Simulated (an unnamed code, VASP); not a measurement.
## MgBr2: VASP beside the unnamed code

Wanted: the spread between two codes on one cell, functional and k mesh.

Program: the unnamed code. Level of theory: plane waves, with VASP 6.6.1 beside it; single point at PBEsol, single point at PBE and single point at r2SCAN. Results are calculated unless marked as measured.

## Step 1: Starting point

The cell holds 3 atoms: 2 Br and 1 Mg. Its edges and angles: a = 3.810 Å, b = 3.810 Å, c = 8.130 Å, α = 90.0°, β = 90.0°, γ = 120.0°. It derives from MgBr2. As first built, before any earlier steps moved the atoms (in the runner's words): kind sheets cut from a layered crystal; sheets 1. Vacuum lies along c.

Structure file:

```cif
data_structure
_symmetry_space_group_name_H-M 'P 1'
_symmetry_Int_Tables_number 1
_cell_length_a 3.8100
_cell_length_b 3.8100
_cell_length_c 8.1300
_cell_angle_alpha 90.000
_cell_angle_beta 90.000
_cell_angle_gamma 120.000
_cell_volume 102.20
loop_
_atom_site_label
_atom_site_type_symbol
_atom_site_fract_x
_atom_site_fract_y
_atom_site_fract_z
_atom_site_occupancy
Br1 Br 0.33333 0.66667 0.69250 1
Br2 Br 0.66667 0.33333 0.30750 1
Mg3 Mg 0.00000 0.00000 0.50000 1
```

## Step 2: unnamed code: single point, PBEsol

The unnamed code runs on its default PAW (the set named soft_2) files.

A single point gives forces, pressure and levels at one fixed geometry, so differences don't come from the geometry; what else differs is listed under the comparison.

Input file input.yaml:

```yaml
crystal:
  lattice:
    - [3.81, 0.0, 0.0]
    - [-1.905, 3.299556788, 0.0]
    - [0.0, 0.0, 8.1300000039]
  atoms:
    - { symbol: Br, position: [0.333333333, 0.666666667, 0.6924969251] }
    - { symbol: Br, position: [0.666666667, 0.333333333, 0.3075030749] }
    - { symbol: Mg, position: [0.0, 0.0, 0.5] }
hamiltonian:
  xc: pbesol
  pseudopotentials: { kind: paw }
kpoints:
  mp_grid: { grid: [9, 9, 1] }
scf:
  occupations: { method: gaussian, width: 0.05 }
  n_extra_bands: 4
efield:
  axis: 3
  dipole_correction: true
  ramp_width: 0.04
output:
  forces: true
  eigenvalues: true
```

Started as:

```
$ dft run input.yaml --threads 2 --pin off --max-ram 4608MiB --backend cpu --events-out ev --progress --plain --runs-dir out
```

Numbers of over 12 decimals in the logs are rounded to 6 here.

What it wrote:

```text
scf.n_extra_bands = 4 over 12 filled bands (N_el = 24.0): the run solves 16 bands
Engine: dft, x86_64-unknown-linux-gnu
Pseudopotentials: kind: paw
Pseudopotential: Br, paw, valence charge 7, recommended cutoff 420 eV (normal), Br.paw
Pseudopotential: Mg, paw, valence charge 10, recommended cutoff 420 eV (normal), Mg.paw
Functional definition: PBEsol
  exchange = pbesol_x
  correlation = pbesol_c
Crystal: 3 atoms, lattice volume = 102.205 Å³
Basis set: ecut = 420 eV, 1983 PW (Γ), exchange–correlation on 54×54×120 points (8 copies of the dense FFT grid, shifted against one another)
Bands: 16, of which v1, the nominal top of the filled ones, is band 12 counted from 1 (11 counted from 0)
Symmetry: 6 space group operations
k-points: 12 of 81 (time reversal used)
Non-local potential: Br, projectors of the file, l = 0: 2, l = 1: 2, l = 2: 2
Non-local potential: Mg, projectors of the file, l = 0: 3, l = 1: 2, l = 2: 1
PAW form: soft (Blöchl's): semilocal exchange-correlation on the pseudo side does not see the compensation charge
PAW frozen core: Br, regenerated for the run's functional, and the local potential with it (the file was generated under x = pbe(κ = 0.804, μ = 0.219515), c = pbe(β = 0.066725))
PAW frozen core: Mg, regenerated for the run's functional, and the local potential with it (the file was generated under x = pbe(κ = 0.804, μ = 0.219515), c = pbe(β = 0.066725))
PAW one-centre angular grid: Br, 110 points (default); XC on 64 Gauss nodes
PAW one-centre angular grid: Mg, 110 points (default); XC on 64 Gauss nodes
Initial density: superposition of atomic densities (neutral atoms: chi_scale 0, normalization atom), corrected by the library's trained network
Initial wavefunctions: pseudopotential atomic-orbital guess
Functional: x = pbesol(κ = 0.804, μ = 0.123457), c = pbesol(β = 0.046)
SCF iter   1: F=—  HF=-7389.485292 eV  |F-HF|=—  |Δ(HF+E_count)|=         —  Δρ=1.86e-3  dr2=4.65e-3  ethr=1.77e-3  p=0.000 e·Å  D=4.69e-14 V/Å  ΔV_dip=-0.00 eV  dr2_dipole=3.46e-10  V_vac-E_F(+/−)=4.69/4.83 eV  ⟨swp⟩=7.8  Hψ=1161  notcnv=0
efield: sawtooth ramp at fractional position 0.9800 (placed from the atoms, in the widest stretch of the axis that holds none; the zero of the levels goes with the place), width 0.0400; the density the first Hamiltonian is built on has a dipole p = 0.000 e·Å; the dipole correction subtracts the counter field D = 4.69e-14 V/Å, which shifts the + side's vacuum level by -0.00 eV against the − side's; the planar-averaged density in the ramp window peaks in size at 2.8e-2 e/Å³
preconditioner: auto → Resta (q_TF=auto, 2.143 Å⁻¹)  ε∞=2.6  [insulator: Δε(μ)=4.383 eV  Ē_g=11.594 eV  σ=0.050 eV  W_gap=1.00  n_scr=22 (ndim 8)  ℏωp=14.7 eV  f_vac=0.247  D(μ)=0.00/eV (n_scr^D=0)  ε∞_Penn≈2.6]
SCF iter   2: F=—  HF=-7389.484151 eV  |F-HF|=—  |Δ(HF+E_count)|=   1.14e-3  Δρ=9.62e-4  dr2=1.16e-3  ethr=1.94e-5  p=-0.000 e·Å  D=-6.79e-6 V/Å  ΔV_dip=0.00 eV  dr2_dipole=5.06e-10  V_vac-E_F(+/−)=4.69/4.83 eV  ⟨swp⟩=2.2  Hψ=399  notcnv=0
SCF iter   3: F=—  HF=-7389.484111 eV  |F-HF|=—  |Δ(HF+E_count)|=   4.07e-5  Δρ=2.21e-4  dr2=3.78e-5  ethr=4.82e-6  p=0.000 e·Å  D=2.01e-5 V/Å  ΔV_dip=-0.00 eV  dr2_dipole=2.72e-9  V_vac-E_F(+/−)=4.70/4.83 eV  ⟨swp⟩=3.0  Hψ=334  notcnv=0
SCF iter   4: F=—  HF=-7389.484118 eV  |F-HF|=—  |Δ(HF+E_count)|=   7.75e-6  Δρ=6.31e-5  dr2=5.92e-6  ethr=1.58e-7  p=-0.000 e·Å  D=-1.25e-5 V/Å  ΔV_dip=0.00 eV  dr2_dipole=1.16e-9  V_vac-E_F(+/−)=4.69/4.83 eV  ⟨swp⟩=2.0  Hψ=286  notcnv=0
SCF iter   5: F=—  HF=-7389.484122 eV  |F-HF|=—  |Δ(HF+E_count)|=   3.19e-6  Δρ=3.06e-5  dr2=1.18e-6  ethr=2.47e-8  p=0.000 e·Å  D=1.53e-5 V/Å  ΔV_dip=-0.00 eV  dr2_dipole=1.61e-9  V_vac-E_F(+/−)=4.69/4.83 eV  ⟨swp⟩=2.4  Hψ=290  notcnv=0
SCF iter   6: F=-7389.484122 eV  HF=-7389.484122 eV  |F-HF|=2.41e-8  |Δ(HF+E_count)|=   7.75e-7  Δρ=7.16e-6  dr2=9.11e-8  ethr=4.17e-10  p=-0.000 e·Å  D=-2.53e-5 V/Å  ΔV_dip=0.00 eV  dr2_dipole=4.38e-9  V_vac-E_F(+/−)=4.69/4.83 eV  ⟨swp⟩=4.6  Hψ=960  notcnv=0
WARN: efield: at this solve's end the planar-averaged density reaches 2.78e-2 e/Å³ inside the ramp window [0.8570, 0.1430] (bound 1e-5 e/Å³); the window's nearer edge stands 1.34 Å from this solve's nearest atom along the axis. Its work functions, free energy, forces, stress, dipole, levels and responses can be off, and this figure does not tell by how much. The cell may have no vacuum along `efield.axis`. A short vacuum, a low `basis.ecutwfc` or `basis.ecutrho_ratio` and negative occupations (`scf.occupations.method`) can put density there. See the manual's quickstart, § The vacuum guard
SCF 1 converged in 6 iterations: F = -7389.484122 eV  dr2 = 9.11e-8
  greatest PAW one-centre occupation: 1.000 electrons in one spin orbital (limit 2), on the Mg atom at site 2 (counted from 0), in its partial waves of l = 0
SCF converged after 6 iterations
Free energy (F): -7389.484122 eV
Harris-Foulkes:  -7389.484122 eV  (|F-HF|=2.41e-8)
Internal energy: -7389.484122 eV  (E = F + TS)
E sigma→0 (E₀):  -7389.484122 eV
Fermi energy:    2.602558 eV
Dipole field:    D = 0.000099 V/Å  (p = 0.000056 e·Å, saw-weighted, corrected)
Work function:   Φ+ = 4.6906 eV (in doubt: plateau slope 3.6e0 eV/Å)   Φ− = 4.8274 eV (in doubt: plateau slope 2.4e0 eV/Å)
Levels:          The Fermi level and band energies are counted from a zero that moves with the ramp; work functions are not
Vacuum region:   at the solve's end the planar-averaged density reaches 2.78e-2 e/Å³ inside the ramp window [0.8570, 0.1430] (bound 1e-5 e/Å³)
--- Per-component energies (eV) ---
  E_band       = -453.359534
  E_kinetic    = 343.201823
  E_local      = -3135.707122  (includes V_loc(G=0)·N_el)
  E_nonlocal   = 237.222356
  E_hartree    = 1199.274052
  E_xc         = -552.207077
  E_vxc        = -245.450439  (∫ρ·V_xc dr)
  E_paw        = -4687.469151  (= ΣΔE_a)
  E_vpaw       = -51.170943  (= ΣTr[D̂ρ^β])
  E_aug_tail   = -0.000007  (compensation charges beyond the density's cutoff)
  E_efield     = 0.000000  (sawtooth field / dipole correction)
  E_vefield    = 0.000000  (∫n·V_field dr)
  E_ewald      = -794.042399
  E_core_change = 0.243403  (= ΣΔE_core)
  E_smearing   = -0.000000  (= −TS)
  E_closure    = -0.000000  (closes the sum)
  Σ components = -7389.484122   (vs F -7389.484122, Δ=0.00e0)
--- Forces (eV/Å), atoms counted from 1 ---
  atom   1  Br     0.00000000     0.00000000    -0.33738735
  atom   2  Br     0.00000000    -0.00000000     0.33725256
  atom   3  Mg     0.00000000    -0.00000000     0.00009138
  max |Σ_I F_I| component: 4.34e-5 eV/Å
--- Band table (eV; the first three rows and the last of 12) ---
  k-point 0: bands = [... 8 lower, 0.1248, 0.1248, 0.4016, 0.4016, 4.8031, 6.3675, 8.3017, 9.3755]
  k-point 1: bands = [... 8 lower, -0.0844, 0.0080, 0.0117, 0.3559, 5.2631, 6.8852, 8.1158, 9.3064]
  k-point 2: bands = [... 8 lower, -0.7277, -0.2434, -0.1035, 0.2195, 6.0633, 7.1206, 8.2317, 8.7763]
  k-point 11: bands = [... 8 lower, -1.9671, -1.4354, -0.4007, -0.4006, 6.4386, 8.2946, 8.2946, 9.7588]
```

Run time: 1 s. Hardware: 2 threads of Intel Xeon at 2.60GHz (Ice Lake), shared host; peak memory 0.39 GiB; 1.8 s of CPU time.

In the SCF lines HF is the Harris–Foulkes energy and dr2 the Hartree energy of the density residual, in eV; the loop may stop once dr2 is under the threshold and the program's other checks hold. Hψ counts applications of the Hamiltonian.

## Step 3: VASP: single point, PBEsol

The same cell, functional, mesh and smearing now go to VASP, with its own data sets and cutoff.

Lines of VASP's logs that name or quote its potential files are left out.

Input file INCAR:

```
SYSTEM = MgBr2
PREC = Normal
ENCUT = 350
EDIFF = 1E-06
NELM = 120
ISMEAR = 0
SIGMA = 0.05
LREAL = .FALSE.
ALGO = Normal
GGA = PS
NBANDS = 14
LORBIT = 11
LWAVE = .FALSE.
LCHARG = .FALSE.
KPAR = 4
IDIPOL = 3
LDIPOL = .TRUE.
DIPOL = 0.5 0.5 0.5
LVHAR = .TRUE.
LVACPOTAV = .TRUE.
```

Input file POSCAR:

```
MgBr2
1.0
    3.8100000000      0.0000000000      0.0000000000
   -1.9050000000      3.2995567880      0.0000000000
    0.0000000000      0.0000000000      8.1300000039
Br Mg
2 1
Direct
    0.3333333330      0.6666666670      0.6924969251
    0.6666666670      0.3333333330      0.3075030749
    0.0000000000      0.0000000000      0.5000000000
```

Input file KPOINTS:

```
Automatic mesh
0
Gamma
9 9 1
0 0 0
```

Potentials, in the order of the species: Br and Mg (PBE family, release 64).

Started as:

```
$ mpirun -np 4 vasp_std
```

What it wrote:

```text
[banner, memory and clock lines left out]
running    4 mpi-ranks, on    1 nodes
 distrk:  each k-point on    1 cores,    4 groups
 distr:  one band on    1 cores,    1 groups

 POSCAR found type information on POSCAR BrMg
 POSCAR found :  2 types and       3 ions
|                                                                             |
|               ----> ADVICE to this user running VASP <----                  |
|                                                                             |
|     You enforced a specific xc type in the INCAR file but a different       |
|     [... a line on the potential file left out ...]
|     I HOPE YOU KNOW WHAT YOU ARE DOING!                                     |
|                                                                             |

 LDA part: xc-table for (Slater+PW92), standard interpolation
 POSCAR, INCAR and KPOINTS ok, starting setup
 FFT: planning ... GRIDC
 FFT: planning ... GRID_SOFT
 FFT: planning ... GRID
 WAVECAR not read
 entering main loop
       N       E                     dE             d eps       ncg     rms          rms(c)
DAV:   1     0.781005386873E+02    0.78101E+02   -0.49336E+03   336   0.667E+02
DAV:   2    -0.361949505680E+01   -0.81720E+02   -0.76403E+02   516   0.144E+02
DAV:   3    -0.100721595506E+02   -0.64527E+01   -0.64160E+01   420   0.457E+01
DAV:   4    -0.101437420409E+02   -0.71582E-01   -0.71558E-01   414   0.593E+00
DAV:   5    -0.101446098034E+02   -0.86776E-03   -0.86771E-03   450   0.655E-01    0.393E+00
DAV:   6    -0.994810247651E+01    0.19651E+00   -0.21917E-01   342   0.251E+00    0.239E+00
DAV:   7    -0.991443548089E+01    0.33667E-01   -0.12090E-01   396   0.185E+00    0.788E-01
DAV:   8    -0.991271070759E+01    0.17248E-02   -0.74168E-03   408   0.539E-01    0.566E-02
DAV:   9    -0.991270193983E+01    0.87678E-05   -0.43231E-04   450   0.154E-01    0.559E-02
DAV:  10    -0.991270849517E+01   -0.65553E-05   -0.30394E-05   408   0.354E-02    0.291E-02
DAV:  11    -0.991271494348E+01   -0.64483E-05   -0.74050E-06   384   0.191E-02    0.555E-03
DAV:  12    -0.991271574444E+01   -0.80096E-06   -0.20407E-06   410   0.956E-03
|                                                                             |
|           W    W    AA    RRRRR   N    N  II  N    N   GGGG   !!!           |
|           W    W   A  A   R    R  NN   N  II  NN   N  G    G  !!!           |
|           W    W  A    A  R    R  N N  N  II  N N  N  G       !!!           |
|           W WW W  AAAAAA  RRRRR   N  N N  II  N  N N  G  GGG   !            |
|           WW  WW  A    A  R   R   N   NN  II  N   NN  G    G                |
|           W    W  A    A  R    R  N    N  II  N    N   GGGG   !!!           |
|                                                                             |
|     The minimum charge density times volume of the cell along the axis      |
|     of the dipole correction is larger 1E-1, which could mean that your     |
|     workfunction is not accurate as there is no field free region in        |
|     your cell. Please consider either increasing the size of your cell      |
|     along the dipole correction (vacuum dimension) or perhaps               |
|     increasing the precision of your calculation.                           |
|                                                                             |

|                                                                             |
|           W    W    AA    RRRRR   N    N  II  N    N   GGGG   !!!           |
|           W    W   A  A   R    R  NN   N  II  NN   N  G    G  !!!           |
|           W    W  A    A  R    R  N N  N  II  N N  N  G       !!!           |
|           W WW W  AAAAAA  RRRRR   N  N N  II  N  N N  G  GGG   !            |
|           WW  WW  A    A  R   R   N   NN  II  N   NN  G    G                |
|           W    W  A    A  R    R  N    N  II  N    N   GGGG   !!!           |
|                                                                             |
|     Did not find any points to average over, which means that no vacuum     |
|     field-free region was found. Please increase the size of  your cell     |
|     in the dimension of the dipole correction to obtain accurate            |
|     workfunction values.                                                    |
|                                                                             |

   1 F= -.99127157E+01 E0= -.99127157E+01  d E =-.100365E-13
|                                                                             |
|           W    W    AA    RRRRR   N    N  II  N    N   GGGG   !!!           |
|           W    W   A  A   R    R  NN   N  II  NN   N  G    G  !!!           |
|           W    W  A    A  R    R  N N  N  II  N N  N  G       !!!           |
|           W WW W  AAAAAA  RRRRR   N  N N  II  N  N N  G  GGG   !            |
|           WW  WW  A    A  R   R   N   NN  II  N   NN  G    G                |
|           W    W  A    A  R    R  N    N  II  N    N   GGGG   !!!           |
|                                                                             |
|     The minimum charge density times volume of the cell along the axis      |
|     of the dipole correction is larger 1E-1, which could mean that your     |
|     workfunction is not accurate as there is no field free region in        |
|     your cell. Please consider either increasing the size of your cell      |
|     along the dipole correction (vacuum dimension) or perhaps               |
|     increasing the precision of your calculation.                           |
|                                                                             |

|                                                                             |
|           W    W    AA    RRRRR   N    N  II  N    N   GGGG   !!!           |
|           W    W   A  A   R    R  NN   N  II  NN   N  G    G  !!!           |
|           W    W  A    A  R    R  N N  N  II  N N  N  G       !!!           |
|           W WW W  AAAAAA  RRRRR   N  N N  II  N  N N  G  GGG   !            |
|           WW  WW  A    A  R   R   N   NN  II  N   NN  G    G                |
|           W    W  A    A  R    R  N    N  II  N    N   GGGG   !!!           |
|                                                                             |
|     Did not find any points to average over, which means that no vacuum     |
|     field-free region was found. Please increase the size of  your cell     |
|     in the dimension of the dipole correction to obtain accurate            |
|     workfunction values.                                                    |
|                                                                             |
```

Parts of OUTCAR (step 3):

```text
ion  position               nearest neighbor table
   1  0.333  0.667  0.692-   3 2.70   3 2.70   3 2.70
   2  0.667  0.333  0.308-   3 2.70   3 2.70   3 2.70
   3  0.000  0.000  0.500-   1 2.70   2 2.70   1 2.70   2 2.70   2 2.70   1 2.70

  LATTYP: Found a hexagonal cell.
 ALAT       =     3.8100000000
 C/A-ratio  =     2.1338582687

 Subroutine GETGRP returns: Found 12 space group operations
 (whereof 12 operations were pure point group operations)

The static configuration has the point symmetry D_3d.

 Found     12 irreducible k-points:

   k-points           NKPTS =     12   k-points in BZ     NKDIM =     12   number of bands    NBANDS=     14

   dimension x,y,z NGX =    18 NGY =   18 NGZ =   40
   dimension x,y,z NGXF=    36 NGYF=   36 NGZF=   80

   ENCUT  =  350.0 eV  25.72 Ry    5.07 a.u.   5.81  5.81 12.40*2*pi/ulx,y,z

   NELECT =      16.0000    total number of electrons

 k-points in reciprocal lattice and weights: Automatic mesh
   0.00000000  0.00000000  0.00000000       0.012
   0.11111111  0.00000000  0.00000000       0.074
   0.22222222  0.00000000  0.00000000       0.074
   0.33333333  0.00000000  0.00000000       0.074
   0.44444444  0.00000000  0.00000000       0.074
   0.11111111  0.11111111  0.00000000       0.074
   0.22222222  0.11111111  0.00000000       0.148
   0.33333333  0.11111111  0.00000000       0.148
   0.44444444  0.11111111  0.00000000       0.074
   0.22222222  0.22222222  0.00000000       0.074
   0.33333333  0.22222222  0.00000000       0.148
   0.33333333  0.33333333  0.00000000       0.025

 dipolmoment           0.000000      0.000000     -0.000000 electrons x Angstroem

 average (electrostatic) potential at core
       1 -65.3357       2 -65.3357       3 -41.3613

 E-fermi :  -1.2756

 k-point     1 :       0.0000    0.0000    0.0000
  band No.  band energies     occupation
    ...
      4      -2.1268      2.00000
      5      -1.8028      2.00000
      6      -1.8027      2.00000
      7      -1.5254      2.00000
      8      -1.5254      2.00000
      9       2.8711      0.00000
     10       4.4331      0.00000
     11       6.3677      0.00000
     12       7.4313      0.00000
     13       7.4313      0.00000
    ...

 k-point     2 :       0.1111    0.0000    0.0000
  band No.  band energies     occupation
    ...
      4      -2.3619      2.00000
      5      -2.0122      2.00000
      6      -1.9199      2.00000
      7      -1.9160      2.00000
      8      -1.5711      2.00000
      9       3.3315      0.00000
     10       4.9508      0.00000
     11       6.1805      0.00000
     12       7.3671      0.00000
     13       7.6351      0.00000
    ...

 k-point     3 :       0.2222    0.0000    0.0000
  band No.  band energies     occupation
    ...
      4      -3.2233      2.00000
      5      -2.6563      2.00000
      6      -2.1721      2.00000
      7      -2.0312      2.00000
      8      -1.7077      2.00000
      9       4.1314      0.00000
     10       5.1846      0.00000
     11       6.2977      0.00000
     12       6.8392      0.00000
     13       7.5914      0.00000
    ...

  Total       -0.4041809     -0.4041809     -1.1163773      0.0000000      0.0000000     -0.0000000
  in kB       -6.3360008     -6.3360008    -17.5005001      0.0000000      0.0000000     -0.0000000
  external PRESSURE =     -10.0575006 kB  Pullay stress =       0.0000000 kB

  energy-cutoff  :      350.00
  volume of cell :      102.20
      direct lattice vectors                 reciprocal lattice vectors
     3.810000000  0.000000000  0.000000000     0.262467192  0.151535504  0.000000000
    -1.905000000  3.299556788  0.000000000     0.000000000  0.303071007  0.000000000
     0.000000000  0.000000000  8.130000004     0.000000000  0.000000000  0.123001230

 POSITION                                       TOTAL-FORCE (eV/Angst)
 -----------------------------------------------------------------------------------
     -0.00000      2.19970      5.63000         0.000000      0.000000     -0.347049
      1.90500      1.09985      2.50000        -0.000000     -0.000000      0.347049
      0.00000      0.00000      4.06500         0.000000      0.000000      0.000000
 -----------------------------------------------------------------------------------
    total drift:                               -0.000000      0.000000     -0.000000

  FREE ENERGIE OF THE ION-ELECTRON SYSTEM (eV)
  ---------------------------------------------------
  free  energy   TOTEN  =        -9.9127157444 eV

  energy  without entropy=       -9.9127157444  energy(sigma->0) =       -9.91271574

 total charge
# of ion       s       p       d       tot
------------------------------------------
    1        1.602   3.262   0.011   4.874
    2        1.602   3.262   0.011   4.874
    3        0.132   0.116   0.034   0.281
--------------------------------------------------
tot          3.335   6.640   0.056  10.030

[... 3 further parts left out ...]
```

[end of part 1 of 2]

[Lines on the potential files, build, host, timing and source positions are cut from VASP's logs without a mark.]

[Logs are printed without paths, hosts, clocks, repeated set-up lines and the standing remarks that a program may print on its own settings, such as how far it seeks lower states.]

[Hosts, paths, dates, database ids (printed as entryN), source tags and the programs' standing remarks are cut or masked in the printed files.]
